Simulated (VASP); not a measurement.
# TePd (P1) in VASP: notebook

The runs below take TePd through single point, with PBEsol.

All numbers are computed with VASP 6.6.1; they aren't measurements. Logs are shortened: lines on timing, memory, paths and dates and some standing lists are left out, and cuts for length are marked.

## (1) The cell of the first run

The typed cell holds 4 atoms: a = 4.152 Å, b = 4.152 Å, c = 5.672 Å, α = 90.00°, β = 90.00°, γ = 120.00°.

## (2) Single point, PBEsol

Contents of INCAR:

```
PREC = Accurate
ENCUT = 500
EDIFF = 1E-6
ISMEAR = -1
SIGMA = 0.02
LREAL = False
LASPH = True
NELM = 120
ALGO = Normal
ISIF = 2
LWAVE = False
LCHARG = False
GGA = PS
NBANDS = 24
GGA_COMPAT = False
```

Contents of KPOINTS:

```
regular mesh
0
Gamma
  3 3 2
```

Contents of POSCAR:

```
TePd
1.0
    4.1521000000      0.0000000000      0.0000000000
   -2.0760500000      3.5958240000      0.0000000000
    0.0000000000      0.0000000000      5.6719000000
Te Pd
2 2
Direct
    0.3709818883      0.7089301973      0.2651693727
    0.6718914188      0.3193338945      0.7369567095
    0.0053543052     -0.0138502041     -0.0010651937
    0.0177834700      0.0057559724      0.5001426284
```

Potentials or basis: VASP PAW PBE potentials, release 64 (Te, Pd).

On the command line:

```bash
$ cat potpaw_PBE.64/Te/POTCAR potpaw_PBE.64/Pd/POTCAR > POTCAR
$ mpirun -np 1 vasp_std > vasp.out
```

OUTCAR:

```text
PREC = Accurate
   ENCUT = 500
   EDIFF = 1E-6
   ISMEAR = -1
   LREAL = False
   LASPH = True
   NELM = 120
   ISIF = 2
   GGA = PS

 ion  position               nearest neighbor table
   1  0.371  0.709  0.265-   4 2.68   4 2.69   3 2.74   3 2.77   4 2.86   3 3.01   2 3.46   2 3.66
                             2 3.68
   2  0.672  0.319  0.737-   4 2.71   4 2.73   4 2.81   3 2.82   3 2.82   3 2.82   1 3.46   1 3.66
                             1 3.68
   3  0.005  0.986  0.999-   1 2.74   1 2.77   2 2.82   2 2.82   2 2.82   4 2.83   4 2.84   1 3.01

   4  0.018  0.006  0.500-   1 2.68   1 2.69   2 2.71   2 2.73   2 2.81   3 2.83   3 2.84   1 2.86

  LATTYP: Found a hexagonal cell.
 ALAT       =     4.1521000000
 C/A-ratio  =     1.3660316466

  Lattice vectors:

 A1 = (   4.1521000000,   0.0000000000,   0.0000000000)
 A2 = (  -2.0760500000,   3.5958240000,   0.0000000000)
 A3 = (   0.0000000000,   0.0000000000,   5.6719000000)

Analysis of symmetry for initial positions (statically):
=====================================================================
 Subroutine PRICEL returns:
 Original cell was already a primitive cell.

 Routine SETGRP: Setting up the symmetry group for a
 hexagonal supercell.

 Subroutine GETGRP returns: Found  1 space group operations
 (whereof  1 operations were pure point group operations)
 out of a pool of 24 trial point group operations.

The static configuration has the point symmetry C_1 .

Analysis of symmetry for dynamics (positions and initial velocities):
=====================================================================
 Subroutine PRICEL returns:
 Original cell was already a primitive cell.

 Routine SETGRP: Setting up the symmetry group for a
 hexagonal supercell.

 Subroutine GETGRP returns: Found  1 space group operations
 (whereof  1 operations were pure point group operations)
 out of a pool of 24 trial point group operations.

The dynamic configuration has the point symmetry C_1 .

 Subroutine INISYM returns: Found  1 space group operations
 (whereof  1 operations are pure point group operations),
 and found     1 'primitive' translations

----------------------------------------------------------------------------------------

                                     Primitive cell
[... 75 lines left out ...]
   LNONCOLLINEAR =      F non collinear calculations
   LSORBIT =      F    spin-orbit coupling
   LASPH  =      T    aspherical Exc in radial PAW
   ENCUT  =  500.0 eV  36.75 Ry    6.06 a.u.   7.57  7.57 10.34*2*pi/ulx,y,z
   NELM   =    120;   NELMIN=  2; NELMDL= -5     # of ELM steps
   EDIFF  = 0.1E-05   stopping-criterion for ELM
   LREAL  =      F    real-space projection
   EDIFFG = 0.1E-04   stopping-criterion for IOM
   NSW    =      0    number of steps for IOM
   IBRION =     -1    ionic relax: 0-MD 1-quasi-New 2-CG
   NFREE  =      0    steps in history (QN), initial steepest desc. (CG)
   ISIF   =      2    stress and relaxation
   ISYM   =      2    0-nonsym 1-usesym 2-fastsym
   POTIM  = 0.5000    time-step for ionic-motion
   TEBEG  =    0.0;   TEEND  =   0.0 temperature during run
   PSTRESS=    0.0 pullay stress
   NELECT =      32.0000    total number of electrons
   NUPDOWN=      -1.0000    fix difference up-down
   EMIN   =  10.00;   EMAX   =-10.00  energy-range for DOS
   EFERMI =   0.00;   METHOD = LEGACY
   ISMEAR =    -1;   SIGMA  =   0.02  broadening in eV -4-tet -1-fermi 0-gaus
   EFERMI_NEDOS =   21; number of points for ismear=-14 and -15
   IALGO  =     38    algorithm
   IMIX   =      4    mixing-type and parameters
     AMIX     =   0.40;   BMIX     =  1.00
     AMIX_MAG =   1.60;   BMIX_MAG =  1.00
  volume/ion in A,a.u.               =      21.17       142.87
  Fermi-wavevector in a.u.,A,eV,Ry     =   1.183568  2.236619 19.059494  1.400833
  Thomas-Fermi vector in A             =   2.319800
   LORBIT       =      0    0 simple, 1 ext, 2 COOP (PROOUT), +10 PAW based schemes
   GGA     = PS    functional components
   LHFCALC =     F    Hartree Fock is set to
   AEXX    =    0.0000 exact exchange contribution
   IVDW    =     0    specifies the selected vdW correction
   LEPSILON=     F    determine dielectric tensor
   LRPA    =     F    only Hartree local field effects (RPA)
 non-spin polarized calculation
  energy-cutoff  :      500.00
  volume of cell :       84.68
 maximum number of plane-waves:      2166
 NGX is ok and might be reduce to    30
   NGX = 15   NGY = 15   NGZ = 21

 number of electron      31.9999996 magnetization

 Free energy of the ion-electron system (eV)
  ---------------------------------------------------
  ext. energy  EPLUGINS =         0.00000000
  ---------------------------------------------------
  free energy    TOTEN  =       -20.21350476 eV

  energy without entropy =      -20.20768888  energy(sigma->0) =      -20.21059682

 E-fermi :   9.0223     XC(G=0): -11.2784

 val. band max:        8.8765976680   @ k =  -0.3333   0.3333   0.5000
 cond. band min:       9.0421235257   @ k =   0.3333  -0.0000   0.5000
 fundamental gap:      0.1655258577
 Fermi energy:         9.0223082369

 k-point     1 :       0.0000    0.0000    0.0000
  band No.  band energies     occupation
      1      -4.4939      2.00000
      2      -2.0411      2.00000
      3       2.4621      2.00000
      4       3.4228      2.00000
      5       3.6947      2.00000
      6       4.5274      2.00000
[... 259 lines left out ...]
     23      16.8451      0.00000
     24      17.1417      0.00000

------------------------ aborting loop because EDIFF is reached ----------------------------------------

  FORCE on cell =-STRESS in cart. coord.  units (eV):
  Direction    XX          YY          ZZ          XY          YZ          ZX
  --------------------------------------------------------------------------------------
  -------------------------------------------------------------------------------------
  Total        0.4387383      1.0139287     -0.7702673      0.0299870      0.4106525      0.1030054
  in kB        8.3008262     19.1832948    -14.5732774      0.5673464      7.7694490      1.9488389
  external PRESSURE =       4.3036145 kB  Pullay stress =       0.0000000 kB

 VOLUME and BASIS-vectors are now :
 -----------------------------------------------------------------------------
  energy-cutoff  :      500.00
  volume of cell :       84.68
      direct lattice vectors                 reciprocal lattice vectors
     4.152100000  0.000000000  0.000000000     0.240841984  0.139050187  0.000000000
    -2.076050000  3.595824000  0.000000000     0.000000000  0.278100374  0.000000000
     0.000000000  0.000000000  5.671900000     0.000000000  0.000000000  0.176307763

 POSITION                                       TOTAL-FORCE (eV/Angst)
 -----------------------------------------------------------------------------------
      0.06858      2.54919      1.50401        -0.023599     -0.206139     -0.023383
      2.12681      1.14827      4.17994         0.025454      0.107101      0.014183
     -2.02506      3.54602      5.66586         0.021721      0.055543     -0.057920
      0.06189      0.02070      2.83676        -0.023576      0.043496      0.067120
 -----------------------------------------------------------------------------------
    total drift:                                0.000040      0.000297     -0.000072

  FREE ENERGIE OF THE ION-ELECTRON SYSTEM (eV)
  ---------------------------------------------------
  free  energy   TOTEN  =       -20.2135047631 eV

  energy  without entropy=      -20.2076888773  energy(sigma->0) =      -20.21059682
```

OSZICAR:

```text
N       E                     dE             d eps       ncg     rms          rms(c)
DAV:   1     0.161661116368E+03    0.16166E+03   -0.13527E+04   480   0.114E+03
DAV:   2    -0.143536306958E+02   -0.17601E+03   -0.16460E+03   576   0.236E+02
DAV:   3    -0.204600318755E+02   -0.61064E+01   -0.60523E+01   592   0.449E+01
DAV:   4    -0.205391222655E+02   -0.79090E-01   -0.79075E-01   584   0.537E+00
DAV:   5    -0.205408600458E+02   -0.17378E-02   -0.17377E-02   616   0.771E-01    0.166E+01
DAV:   6    -0.203066657452E+02    0.23419E+00   -0.75543E-01   528   0.842E+00    0.982E+00
DAV:   7    -0.203219287611E+02   -0.15263E-01   -0.41253E-01   552   0.930E+00    0.401E+00
DAV:   8    -0.202584206740E+02    0.63508E-01   -0.34243E-01   536   0.103E+01    0.215E+00
DAV:   9    -0.202149173188E+02    0.43503E-01   -0.66268E-02   528   0.401E+00    0.808E-01
DAV:  10    -0.202141690071E+02    0.74831E-03   -0.53729E-03   576   0.498E-01    0.390E-01
DAV:  11    -0.202135316766E+02    0.63733E-03   -0.24477E-03   576   0.416E-01    0.164E-01
DAV:  12    -0.202135088387E+02    0.22838E-04   -0.10323E-04   584   0.921E-02    0.876E-02
DAV:  13    -0.202135068116E+02    0.20272E-05   -0.10561E-05   608   0.213E-02    0.270E-02
DAV:  14    -0.202135049558E+02    0.18558E-05   -0.29914E-06   520   0.162E-02    0.124E-02
DAV:  15    -0.202135047631E+02    0.19270E-06   -0.25595E-07   280   0.358E-03
   1 F= -.20213505E+02 E0= -.20210597E+02  d E =-.581589E-02
```

It took 13 s on 1 thread of AMD EPYC 9R45 (Zen 5), shared host; peak memory 0.16 GiB.

Results:

```
Free energy            : -20.2135 eV
Pressure               : 0.4 GPa
Largest force          : 0.209 eV/Å
Band gap on the k mesh : zero (bands 16 and 17 overlap by 1.22 eV)
```

Forces in eV/Å, atoms in the order of the input:
```
Te  -0.024 -0.206 -0.023
Te   0.025  0.107  0.014
Pd   0.022  0.056 -0.058
Pd  -0.024  0.043  0.067
```

Levels at points of the mesh, in eV from the Fermi level:
```csv
k point,band 12,band 13,band 14,band 15,band 16,band 17,band 18,band 19,band 20,band 21
"(0.00, 0.00, 0.00)",-2.09,-1.31,-0.74,-0.25,0.50,1.51,2.08,2.46,3.31,4.92
"(0.00, 0.00, 0.50)",-2.87,-1.85,-1.81,0.76,0.80,0.95,1.07,4.44,4.50,5.66
```

Caveat: the k points lie up to 0.58 Å⁻¹ apart, too coarse for converged energies and pressures of a metal; the PAW data sets were made with another functional, which shifts forces and pressure a little; spin-orbit coupling is left out, which moves the levels of the heavy elements.

## (3) Single point, PBEsol

Contents of INCAR:

```
SYSTEM = TePd
  PREC = Accurate
  ENCUT = 500
  EDIFF = 1E-6
  ISMEAR = -1
  SIGMA = 0.02
  LREAL = .FALSE.
  LASPH = .TRUE.
  NELM = 120
  ALGO = Normal
  ISIF = 2
  LWAVE = .FALSE.
  LCHARG = .TRUE.
  GGA = PS
  LELF = .TRUE.
  LVHAR = .TRUE.
  NBANDS = 24
  GGA_COMPAT = .FALSE.
```

Contents of KPOINTS:

```
Automatic mesh
0
G
  3 3 2
  0 0 0
```

Contents of POSCAR:

```
TePd
1.0
    4.1521000000      0.0000000000      0.0000000000
   -2.0760500000      3.5958240000      0.0000000000
    0.0000000000      0.0000000000      5.6719000000
Te Pd
2 2
Direct
    0.3668220791      0.7040143660      0.2663299251
    0.6740716728      0.3231002391      0.7369445946
    0.0075349135     -0.0104264485     -0.0021987112
    0.0175821697      0.0034811175      0.5001275926
```

Potentials or basis: VASP PAW PBE potentials, release 64 (Te, Pd).

On the command line:

```bash
$ cat potpaw_PBE.64/Te/POTCAR potpaw_PBE.64/Pd/POTCAR > POTCAR
$ mpirun -np 1 vasp_std > vasp.out
```

OUTCAR:

```text
SYSTEM = TePd
   PREC = Accurate
   ENCUT = 500
   EDIFF = 1E-6
   ISMEAR = -1
   LREAL = .FALSE.
   LASPH = .TRUE.
   NELM = 120
   ISIF = 2
   GGA = PS

 ion  position               nearest neighbor table
   1  0.367  0.704  0.266-   4 2.69   4 2.69   3 2.77   3 2.78   4 2.85   3 2.99   2 3.48   2 3.64
                             2 3.65
   2  0.674  0.323  0.737-   4 2.72   4 2.74   4 2.79   3 2.82   3 2.82   3 2.82   1 3.48   1 3.64
                             1 3.65
   3  0.008  0.990  0.998-   1 2.77   1 2.78   2 2.82   2 2.82   2 2.82   4 2.82   4 2.85   1 2.99

   4  0.018  0.003  0.500-   1 2.69   1 2.69   2 2.72   2 2.74   2 2.79   3 2.82   1 2.85   3 2.85

  LATTYP: Found a hexagonal cell.
 ALAT       =     4.1521000000
 C/A-ratio  =     1.3660316466

  Lattice vectors:

 A1 = (   4.1521000000,   0.0000000000,   0.0000000000)
 A2 = (  -2.0760500000,   3.5958240000,   0.0000000000)
 A3 = (   0.0000000000,   0.0000000000,   5.6719000000)

Analysis of symmetry for initial positions (statically):
=====================================================================
 Subroutine PRICEL returns:
 Original cell was already a primitive cell.

 Routine SETGRP: Setting up the symmetry group for a
 hexagonal supercell.

 Subroutine GETGRP returns: Found  1 space group operations
 (whereof  1 operations were pure point group operations)
 out of a pool of 24 trial point group operations.

The static configuration has the point symmetry C_1 .

Analysis of symmetry for dynamics (positions and initial velocities):
=====================================================================
 Subroutine PRICEL returns:
 Original cell was already a primitive cell.

 Routine SETGRP: Setting up the symmetry group for a
 hexagonal supercell.

 Subroutine GETGRP returns: Found  1 space group operations
 (whereof  1 operations were pure point group operations)
[... 107 lines left out ...]
   EFERMI_NEDOS =   21; number of points for ismear=-14 and -15
   IALGO  =     38    algorithm
   IMIX   =      4    mixing-type and parameters
     AMIX     =   0.40;   BMIX     =  1.00
     AMIX_MAG =   1.60;   BMIX_MAG =  1.00
  volume/ion in A,a.u.               =      21.17       142.87
  Fermi-wavevector in a.u.,A,eV,Ry     =   1.183568  2.236619 19.059494  1.400833
  Thomas-Fermi vector in A             =   2.319800
   LORBIT       =      0    0 simple, 1 ext, 2 COOP (PROOUT), +10 PAW based schemes
   GGA     = PS    functional components
   LHFCALC =     F    Hartree Fock is set to
   AEXX    =    0.0000 exact exchange contribution
   IVDW    =     0    specifies the selected vdW correction
   LEPSILON=     F    determine dielectric tensor
   LRPA    =     F    only Hartree local field effects (RPA)
 non-spin polarized calculation
  energy-cutoff  :      500.00
  volume of cell :       84.68
 maximum number of plane-waves:      2166
 NGX is ok and might be reduce to    30
   NGX = 15   NGY = 15   NGZ = 21

 number of electron      31.9999997 magnetization

 Free energy of the ion-electron system (eV)
  ---------------------------------------------------
  ext. energy  EPLUGINS =         0.00000000
  ---------------------------------------------------
  free energy    TOTEN  =       -20.21778895 eV

  energy without entropy =      -20.21169674  energy(sigma->0) =      -20.21474285

 E-fermi :   9.0141     XC(G=0): -11.2793

 val. band max:        8.8933356365   @ k =  -0.3333   0.3333   0.5000
 cond. band min:       9.0414999031   @ k =   0.3333  -0.0000   0.5000
 fundamental gap:      0.1481642666
 Fermi energy:         9.0140797768

 k-point     1 :       0.0000    0.0000    0.0000
  band No.  band energies     occupation
      1      -4.4888      2.00000
      2      -2.0385      2.00000
      3       2.4745      2.00000
      4       3.4436      2.00000
      5       3.6688      2.00000
      6       4.5302      2.00000
[... 259 lines left out ...]
     23      16.8472      0.00000
     24      17.1536      0.00000

------------------------ aborting loop because EDIFF is reached ----------------------------------------

  FORCE on cell =-STRESS in cart. coord.  units (eV):
  Direction    XX          YY          ZZ          XY          YZ          ZX
  --------------------------------------------------------------------------------------
  -------------------------------------------------------------------------------------
  Total        0.3193507      0.9751577     -0.7763296      0.0080301      0.4097849      0.0475916
  in kB        6.0420417     18.4497567    -14.6879743      0.1519275      7.7530343      0.9004220
  external PRESSURE =       3.2679414 kB  Pullay stress =       0.0000000 kB

 VOLUME and BASIS-vectors are now :
 -----------------------------------------------------------------------------
  energy-cutoff  :      500.00
  volume of cell :       84.68
      direct lattice vectors                 reciprocal lattice vectors
     4.152100000  0.000000000  0.000000000     0.240841984  0.139050187  0.000000000
    -2.076050000  3.595824000  0.000000000     0.000000000  0.278100374  0.000000000
     0.000000000  0.000000000  5.671900000     0.000000000  0.000000000  0.176307763

 POSITION                                       TOTAL-FORCE (eV/Angst)
 -----------------------------------------------------------------------------------
      0.06151      2.53151      1.51060         0.005655     -0.153659     -0.025985
      2.12804      1.16181      4.17988         0.024021      0.071293     -0.046354
     -2.02312      3.55833      5.65943         0.023803      0.016946      0.013395
      0.06578      0.01252      2.83667        -0.053479      0.065420      0.058944
 -----------------------------------------------------------------------------------
    total drift:                                0.000017      0.000229     -0.000055

  FREE ENERGIE OF THE ION-ELECTRON SYSTEM (eV)
  ---------------------------------------------------
  free  energy   TOTEN  =       -20.2177889529 eV

  energy  without entropy=      -20.2116967442  energy(sigma->0) =      -20.21474285
```

stdout:

```text
POSCAR found type information on POSCAR TePd
 POSCAR found :  2 types and       4 ions
 scaLAPACK will be used
 -----------------------------------------------------------------------------
|                                                                             |
|                                                                             |
|     You enforced a specific xc type in the INCAR file but a different       |
|     I HOPE YOU KNOW WHAT YOU ARE DOING!                                     |
|                                                                             |
 -----------------------------------------------------------------------------

 LDA part: xc-table for (Slater+PW92), standard interpolation
 POSCAR, INCAR and KPOINTS ok, starting setup
 FFT: planning ... GRIDC
 FFT: planning ... GRID_SOFT
 FFT: planning ... GRID
 WAVECAR not read
 entering main loop
```

It took 14 s on 1 thread of AMD EPYC 9R45 (Zen 5), shared host; peak memory 0.16 GiB.

What came out:

```
Free energy            : -20.2178 eV
Pressure               : 0.3 GPa
Largest force          : 0.156 eV/Å
Band gap on the k mesh : zero (bands 16 and 17 overlap by 1.22 eV)
```

Forces on the atoms (eV/Å):
```
Te   0.006 -0.154 -0.026
Te   0.024  0.071 -0.046
Pd   0.024  0.017  0.013
Pd  -0.053  0.065  0.059
```

Stress tensor (GPa, compression positive):
```
 0.60  0.02  0.09
 0.02  1.84  0.78
 0.09  0.78 -1.47
```

Caveat: the k points lie up to 0.58 Å⁻¹ apart, too coarse for converged energies and pressures of a metal; the PAW data sets were made with another functional, which shifts forces and pressure a little; spin-orbit coupling is left out, which moves the levels of the heavy elements.
